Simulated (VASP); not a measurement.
**ZrO2: VASP by hand and through ASE**

Do runs on ZrO2 driven from ASE scripts give what the hand-typed input gives? All runs use r2SCAN. Left out of this account: at least 1 further run (self-consistent run: it stopped with no message). The start is a cell from a database of measured crystal structures.

Main program and level: VASP 6.6.1; r2SCAN; plane waves and PAW (Zr_sv, O).

## 1. Set-up

Symmetry: P4_2/nmc, No. 137, tetragonal system. Conventional cell: a = 3.596 Å, b = 3.596 Å, c = 5.177 Å, α = 90.00°, β = 90.00°, γ = 90.00°. Zr has 8 O at 2.08 to 2.37 Å nearest. Nearest to O lie 4 Zr at 2.08 to 2.37 Å. Farther neighbours and most contacts between anions are not listed.

Coordinates:

```cif
data_structure
_symmetry_space_group_name_H-M 'P4_2/nmc:1'
_symmetry_Int_Tables_number 137
_cell_length_a 3.5961
_cell_length_b 3.5961
_cell_length_c 5.1770
_cell_angle_alpha 90.000
_cell_angle_beta 90.000
_cell_angle_gamma 90.000
_cell_volume 66.95
loop_
_atom_site_label
_atom_site_type_symbol
_atom_site_symmetry_multiplicity
_atom_site_Wyckoff_symbol
_atom_site_fract_x
_atom_site_fract_y
_atom_site_fract_z
_atom_site_occupancy
Zr1 Zr 2 a 0.00000 0.00000 0.00000 1
O1 O 4 d 0.00000 0.50000 0.20300 1
```

## 2. Reference run

A single point writes out the density, ELF and the potential. r2SCAN adds the kinetic-energy density, costs more than a GGA and is run with LASPH.

File INCAR:

```
SYSTEM = ZrO2
PREC = Accurate
ENCUT = 520
EDIFF = 1E-06
NELM = 100
ISMEAR = -1
SIGMA = 0.05
LREAL = .FALSE.
ALGO = Normal
METAGGA = R2SCAN
LASPH = .TRUE.
NBANDS = 30
LORBIT = 11
LWAVE = .FALSE.
LCHARG = .TRUE.
ISIF = 2
LELF = .TRUE.
LVHAR = .TRUE.
```

File POSCAR:

```
ZrO2
1.0
    3.5961000000      0.0000000000      0.0000000000
    0.0000000000      3.5961000000      0.0000000000
    0.0000000000      0.0000000000      5.1770000000
Zr O
2 4
Direct
    0.0000000000      0.0000000000      0.0000000000
    0.5000000000      0.5000000000      0.5000000000
    0.0000000000      0.5000000000      0.2030000000
    0.0000000000      0.5000000000      0.7030000000
    0.5000000000      0.0000000000      0.2970000000
    0.5000000000      0.0000000000      0.7970000000
```

File KPOINTS:

```
Automatic mesh
0
Gamma
7 7 5
0 0 0
```

The projector-augmented-wave data sets are Zr_sv and O (PBE family, release 64).

Launch:

```bash
mpirun -np 4 vasp_std
```

The log of the run:

```text
[banner, memory and clock lines left out]
running    4 mpi-ranks, on    1 nodes
 distrk:  each k-point on    4 cores,    1 groups
 distr:  one band on    1 cores,    4 groups

 POSCAR found type information on POSCAR ZrO
 POSCAR found :  2 types and       6 ions
|                                                                             |
|               ----> ADVICE to this user running VASP <----                  |
|                                                                             |
|     You enforced a specific xc type in the INCAR file but a different       |
|     [... a line on the potential file left out ...]
|     I HOPE YOU KNOW WHAT YOU ARE DOING!                                     |
|                                                                             |

 LDA part: xc-table for (None), standard interpolation
|                                                                             |
|           W    W    AA    RRRRR   N    N  II  N    N   GGGG   !!!           |
|           W    W   A  A   R    R  NN   N  II  NN   N  G    G  !!!           |
|           W    W  A    A  R    R  N N  N  II  N N  N  G       !!!           |
|           W WW W  AAAAAA  RRRRR   N  N N  II  N  N N  G  GGG   !            |
|           WW  WW  A    A  R   R   N   NN  II  N   NN  G    G                |
|           W    W  A    A  R    R  N    N  II  N    N   GGGG   !!!           |
|                                                                             |
|     The number of bands has been changed from the values supplied in        |
|     The orbitals not found in the WAVECAR file will be initialized with     |
|     random numbers, which is usually adequate. For correlated               |
|     calculations, however, you should redo the groundstate calculation.     |
|     I found NBANDS = 30. Now, NBANDS = 32.                                  |
|                                                                             |

 POSCAR, INCAR and KPOINTS ok, starting setup
 FFT: planning ... GRIDC
 FFT: planning ... GRID_SOFT
 FFT: planning ... GRID
 WAVECAR not read
 entering main loop
       N       E                     dE             d eps       ncg     rms          rms(c)
DAV:   1     0.387949997255E+03    0.38795E+03   -0.28031E+04  1920   0.157E+03
DAV:   2    -0.923662390555E+02   -0.48032E+03   -0.45966E+03  2480   0.428E+02
DAV:   3    -0.121645935884E+03   -0.29280E+02   -0.29108E+02  2960   0.971E+01
DAV:   4    -0.123510748709E+03   -0.18648E+01   -0.18615E+01  2864   0.189E+01
DAV:   5    -0.123548651520E+03   -0.37903E-01   -0.37901E-01  2656   0.250E+00    0.377E+01
DAV:   6    -0.913566867170E+02    0.32192E+02   -0.33101E+01  2384   0.438E+01    0.117E+01
DAV:   7    -0.918204497063E+02   -0.46376E+00   -0.35150E+00  2496   0.111E+01    0.623E+00
DAV:   8    -0.920825410151E+02   -0.26209E+00   -0.21839E+00  2120   0.879E+00    0.337E+00
DAV:   9    -0.918746749348E+02    0.20787E+00   -0.77252E-01  2696   0.501E+00    0.649E-01
DAV:  10    -0.918740031514E+02    0.67178E-03   -0.23897E-02  2616   0.825E-01    0.345E-01
DAV:  11    -0.918760548952E+02   -0.20517E-02   -0.22242E-02  2272   0.861E-01    0.329E-01
DAV:  12    -0.918744440329E+02    0.16109E-02   -0.70772E-03  2208   0.465E-01    0.475E-02
DAV:  13    -0.918744293235E+02    0.14709E-04   -0.15223E-04  2344   0.919E-02    0.150E-02
DAV:  14    -0.918744280021E+02    0.13214E-05   -0.83611E-06  2568   0.199E-02    0.944E-03
DAV:  15    -0.918744286760E+02   -0.67396E-06   -0.91567E-07  1520   0.867E-03
   1 F= -.91874429E+02 E0= -.91874429E+02  d E =-.110259E-10
```

Elapsed: 2.7 min, on 4 MPI ranks of AMD EPYC 7R43, shared host; peak memory 0.44 GiB.

The logs omit lines about the potential files and the build; timing stands in the text.

From OUTCAR (step 2):

```text
ion  position               nearest neighbor table
   1  0.000  0.000  0.000-   3 2.08   6 2.08   3 2.08   6 2.08   5 2.37   4 2.37   5 2.37   4 2.37
                             2 3.63   2 3.63   2 3.63   2 3.63   2 3.63   2 3.63   2 3.63   2 3.63
   2  0.500  0.500  0.500-   4 2.08   5 2.08   5 2.08   4 2.08   3 2.37   6 2.37   3 2.37   6 2.37
                             1 3.63   1 3.63   1 3.63   1 3.63   1 3.63   1 3.63   1 3.63   1 3.63
   3  0.000  0.500  0.203-   1 2.08   1 2.08   2 2.37   2 2.37
   4  0.000  0.500  0.703-   2 2.08   2 2.08   1 2.37   1 2.37
   5  0.500  0.000  0.297-   2 2.08   2 2.08   1 2.37   1 2.37
   6  0.500  0.000  0.797-   1 2.08   1 2.08   2 2.37   2 2.37

  LATTYP: Found a simple tetragonal cell.
 ALAT       =     3.5961000000
 C/A-ratio  =     1.4396151386

 Subroutine GETGRP returns: Found 16 space group operations
 (whereof  8 operations were pure point group operations)

The static configuration has the point symmetry D_2d.
 The point group associated with its full space group is D_4h.

 Found     30 irreducible k-points:

   k-points           NKPTS =     30   k-points in BZ     NKDIM =     30   number of bands    NBANDS=     32

   dimension x,y,z NGX =    28 NGY =   28 NGZ =   40
   dimension x,y,z NGXF=    56 NGYF=   56 NGZF=   80

   ENCUT  =  520.0 eV  38.22 Ry    6.18 a.u.   6.69  6.69  9.63*2*pi/ulx,y,z

   NELECT =      48.0000    total number of electrons

 k-points in reciprocal lattice and weights: Automatic mesh
   0.00000000  0.00000000  0.00000000       0.004
   0.14285714  0.00000000  0.00000000       0.016
   0.28571429  0.00000000  0.00000000       0.016
   0.42857143  0.00000000  0.00000000       0.016
   0.14285714  0.14285714  0.00000000       0.016
   0.28571429  0.14285714  0.00000000       0.033
   0.42857143  0.14285714  0.00000000       0.033
   0.28571429  0.28571429  0.00000000       0.016
   0.42857143  0.28571429  0.00000000       0.033
[...]
0.42857143  0.28571429  0.40000000       0.065
   0.42857143  0.42857143  0.40000000       0.033

 average (electrostatic) potential at core
       1 -81.3075       2 -81.3075       3 -70.5138       4 -70.5138       5 -70.5138
       6 -70.5138

 E-fermi :   7.3257

 k-point     1 :       0.0000    0.0000    0.0000
  band No.  band energies     occupation
    ...
     20       4.8478      2.00000
     21       5.6169      2.00000
     22       6.0127      2.00000
     23       6.0147      2.00000
     24       6.0147      2.00000
     25      10.6782      0.00000
     26      11.1741      0.00000
     27      11.7709      0.00000
     28      11.9377      0.00000
     29      13.3377      0.00000
    ...

 k-point     2 :       0.1429    0.0000    0.0000
  band No.  band energies     occupation
    ...
     20       4.7836      2.00000
     21       5.5158      2.00000
     22       5.6495      2.00000
     23       5.9631      2.00000
     24       6.0594      2.00000
     25      11.0056      0.00000
     26      11.2960      0.00000
     27      11.6721      0.00000
     28      11.9571      0.00000
     29      13.4446      0.00000
    ...

 k-point     3 :       0.2857    0.0000    0.0000
  band No.  band energies     occupation
    ...
     20       4.3931      2.00000
     21       4.9140      2.00000
     22       5.3886      2.00000
     23       5.9154      2.00000
     24       6.1157      2.00000
     25      11.3005      0.00000
     26      11.3915      0.00000
     27      11.5898      0.00000
     28      12.0104      0.00000
     29      13.5650      0.00000
    ...

  Total        0.6553335      0.6553335      1.0635910      0.0000000      0.0000000      0.0000000
  in kB       15.6830773     15.6830773     25.4532671      0.0000000      0.0000000      0.0000000
  external PRESSURE =      18.9398072 kB  Pullay stress =       0.0000000 kB

  energy-cutoff  :      520.00
  volume of cell :       66.95
      direct lattice vectors                 reciprocal lattice vectors
     3.596100000  0.000000000  0.000000000     0.278079030  0.000000000  0.000000000
     0.000000000  3.596100000  0.000000000     0.000000000  0.278079030  0.000000000
     0.000000000  0.000000000  5.177000000     0.000000000  0.000000000  0.193162063

 POSITION                                       TOTAL-FORCE (eV/Angst)
 -----------------------------------------------------------------------------------
      0.00000      0.00000      0.00000         0.000000     -0.000000     -0.000000
      1.79805      1.79805      2.58850        -0.000000      0.000000     -0.000000
      0.00000      1.79805      1.05093         0.000000     -0.000000     -0.041709
      0.00000      1.79805      3.63943         0.000000     -0.000000     -0.041709
      1.79805      0.00000      1.53757        -0.000000      0.000000      0.041709
      1.79805      0.00000      4.12607         0.000000     -0.000000      0.041709
 -----------------------------------------------------------------------------------
    total drift:                                0.000000      0.000000      0.000000

  FREE ENERGIE OF THE ION-ELECTRON SYSTEM (eV)
  ---------------------------------------------------
  free  energy   TOTEN  =       -91.8744286760 eV

  energy  without entropy=      -91.8744286760  energy(sigma->0) =      -91.87442868

 total charge
# of ion       s       p       d       tot
------------------------------------------
    1        2.170   6.051   1.307   9.528
    2        2.170   6.051   1.307   9.528
    3        1.571   3.568   0.000   5.139
    4        1.571   3.568   0.000   5.139
    5        1.571   3.568   0.000   5.139
    6        1.571   3.568   0.000   5.139
--------------------------------------------------
tot         10.624  26.375   2.614  39.613

[... 3 further parts left out ...]
```

The gap is read on the k-mesh alone, so it is an upper bound where the band edges lie off the mesh, and a coarse mesh can show a gap where there is none. The PAW data sets were made with PBE, which is usual practice but a small mismatch for other functionals.

Numbers from this step:

| Quantity | Value |
| --- | --- |
| SCF cycles | 15 |
| electrons | 48 |
| bands | 32 |
| irreducible k-points | 30 |
| symmetry operations | 16 |
| free energy (TOTEN) | -91.8744 eV |
| Fermi energy | 7.326 eV |
| pressure | 1.894 GPa |
| metallic, judged on the points sampled | no |
| valence top at k | 0.2857, 0.1429, 0 |
| conduction bottom at k | 0, 0, 0 |
| least direct gap at k | 0, 0, 0 |
| gap on the k-mesh | 4.547 eV |
| least direct gap on the k-mesh | 4.663 eV |

Valence density in the ac plane at fractional y = 0.000, with atoms of Zr and O within 0.2 Å of it. It is the smooth field of the valence electrons, not physical close to the nuclei.

Values in e/Å³, 20 rows by 14 columns, each cell a mean:
```
5.2 4.5 2.9 1.3 0.6 0.6 0.7 0.8 0.7 0.5 0.7 1.6 3.2 4.7
3.7 3.0 1.9 0.9 0.8 1.2 2.0 2.4 1.9 1.1 0.7 1.1 2.1 3.2
1.7 1.4 0.9 0.6 1.1 2.4 4.5 5.5 4.1 2.0 0.9 0.7 1.0 1.5
0.5 0.4 0.3 0.5 1.2 3.3 6.4 7.7 5.8 2.8 0.9 0.4 0.3 0.4
0.1 0.1 0.2 0.4 1.0 2.7 5.4 6.6 4.8 2.3 0.8 0.3 0.2 0.1
0.1 0.1 0.1 0.2 0.6 1.5 2.8 3.5 2.5 1.2 0.5 0.2 0.1 0.1
0.0 0.0 0.1 0.1 0.3 0.6 1.0 1.2 0.9 0.5 0.2 0.1 0.1 0.0
0.0 0.0 0.0 0.1 0.1 0.2 0.3 0.4 0.3 0.2 0.1 0.1 0.0 0.0
0.0 0.0 0.0 0.1 0.1 0.1 0.2 0.2 0.2 0.1 0.1 0.1 0.0 0.0
0.0 0.0 0.0 0.1 0.1 0.2 0.2 0.3 0.2 0.2 0.1 0.1 0.0 0.0
0.0 0.0 0.1 0.1 0.2 0.5 0.7 0.8 0.7 0.4 0.2 0.1 0.0 0.0
0.0 0.0 0.1 0.2 0.5 1.1 2.0 2.4 1.8 0.9 0.4 0.1 0.1 0.0
0.0 0.1 0.1 0.3 0.8 2.2 4.4 5.5 4.0 1.8 0.6 0.2 0.1 0.1
0.1 0.1 0.1 0.4 1.1 3.2 6.3 7.7 5.7 2.6 0.8 0.3 0.1 0.1
0.1 0.1 0.2 0.4 1.0 2.7 5.3 6.6 4.8 2.3 0.8 0.3 0.2 0.1
0.3 0.3 0.3 0.3 0.7 1.5 2.8 3.5 2.6 1.3 0.5 0.3 0.3 0.3
1.3 1.0 0.7 0.4 0.4 0.7 1.0 1.2 0.9 0.6 0.4 0.4 0.7 1.1
3.3 2.8 1.7 0.7 0.3 0.3 0.3 0.4 0.3 0.3 0.4 0.9 2.0 3.0
5.0 4.4 2.9 1.2 0.4 0.2 0.2 0.2 0.2 0.2 0.5 1.5 3.2 4.6
5.5 5.0 3.4 1.4 0.4 0.3 0.3 0.3 0.3 0.3 0.6 1.8 3.8 5.2
```
Columns run along a (3.6 Å), rows up along c (5.2 Å). Atoms in or near the plane, at fractional coordinates: Zr at (0.00, 0.00), O at (0.50, 0.30), O at (0.50, 0.80).

ELF in the ac plane at fractional y = 0.000, with atoms of Zr and O within 0.2 Å of it. It is the smooth field of the valence electrons, not physical close to the nuclei.

Ten even steps from '_' (0.01) to '@' (0.83), each cell a mean:
```
%%@@@@++::++##%%##==::**@@@@
@@@@##--==%%@@@@@@%%--==%%@@
%%##==::##@@%%##@@@@**::++%%
--::..==@@@@**==##@@%%--..::
____..++@@@@%%**%%@@%%--____
____..==%%@@@@@@@@@@##--____
______::**%%@@@@@@##++::____
________::--==++==--..______
____________......__________
________..::::::::::..______
____..--++##%%%%%%##++::____
____::++%%@@@@@@@@@@##==..__
____::**@@@@%%##%%@@%%++::__
____::**@@@@**==##@@@@++..__
____..++@@@@%%**%%@@%%==..__
::....::##@@@@@@@@@@**::....
##**==..--##@@@@@@##::::==##
@@@@%%==..::==++==::..++@@@@
@@@@@@##..__......__::%%@@@@
%%@@@@##::..::::::..--%%@@%%
```
Columns run along a (3.6 Å), rows up along c (5.2 Å). Atoms in or near the plane, at fractional coordinates: Zr at (0.00, 0.00), O at (0.50, 0.30), O at (0.50, 0.80).

Electrostatic potential energy in the ac plane at fractional y = 0.000, with atoms of Zr and O within 0.2 Å of it. With pseudopotentials it is smooth inside the atoms' cores, unlike the true potential.

Ten even steps from '0' (-65 eV) to '9' (4 eV), each cell a mean:
```
00147999997300
01258866788520
33578622368753
67888422258887
89998522269999
99999854589999
99999998999999
99999999999999
99999999999999
99999999999999
99999999999999
99999866799999
99999622379999
99998422259999
89998522269999
77899854589987
44689998999764
01368999998531
00147999997310
00037999996300
```
Columns run along a (3.6 Å; values clipped at the 3rd and 97th percentile), rows up along c (5.2 Å). Atoms in or near the plane, at fractional coordinates: Zr at (0.00, 0.00), O at (0.50, 0.30), O at (0.50, 0.80).

The pressure is 1.89 GPa and the largest force 0.042 eV/Å, so the cell is not at a minimum at these settings.

(Part 1 of 3 ends here.)

[Lines on the potential files, build, host, timing and source positions are cut from VASP's logs without a mark.]

[Logs are printed without paths, hosts, clocks, repeated set-up lines and the standing remarks that a program may print on its own settings, such as how far it seeks lower states.]

[Hosts, paths, dates, database ids (printed as entryN), source tags and the programs' standing remarks are cut or masked in the printed files.]

[A measured line is paired with the nearest computed mode of its activity, which favours agreement.]

[In band tables of VASP the shares of atoms and orbitals are scaled to a sum of 1 inside the atoms' spheres.]
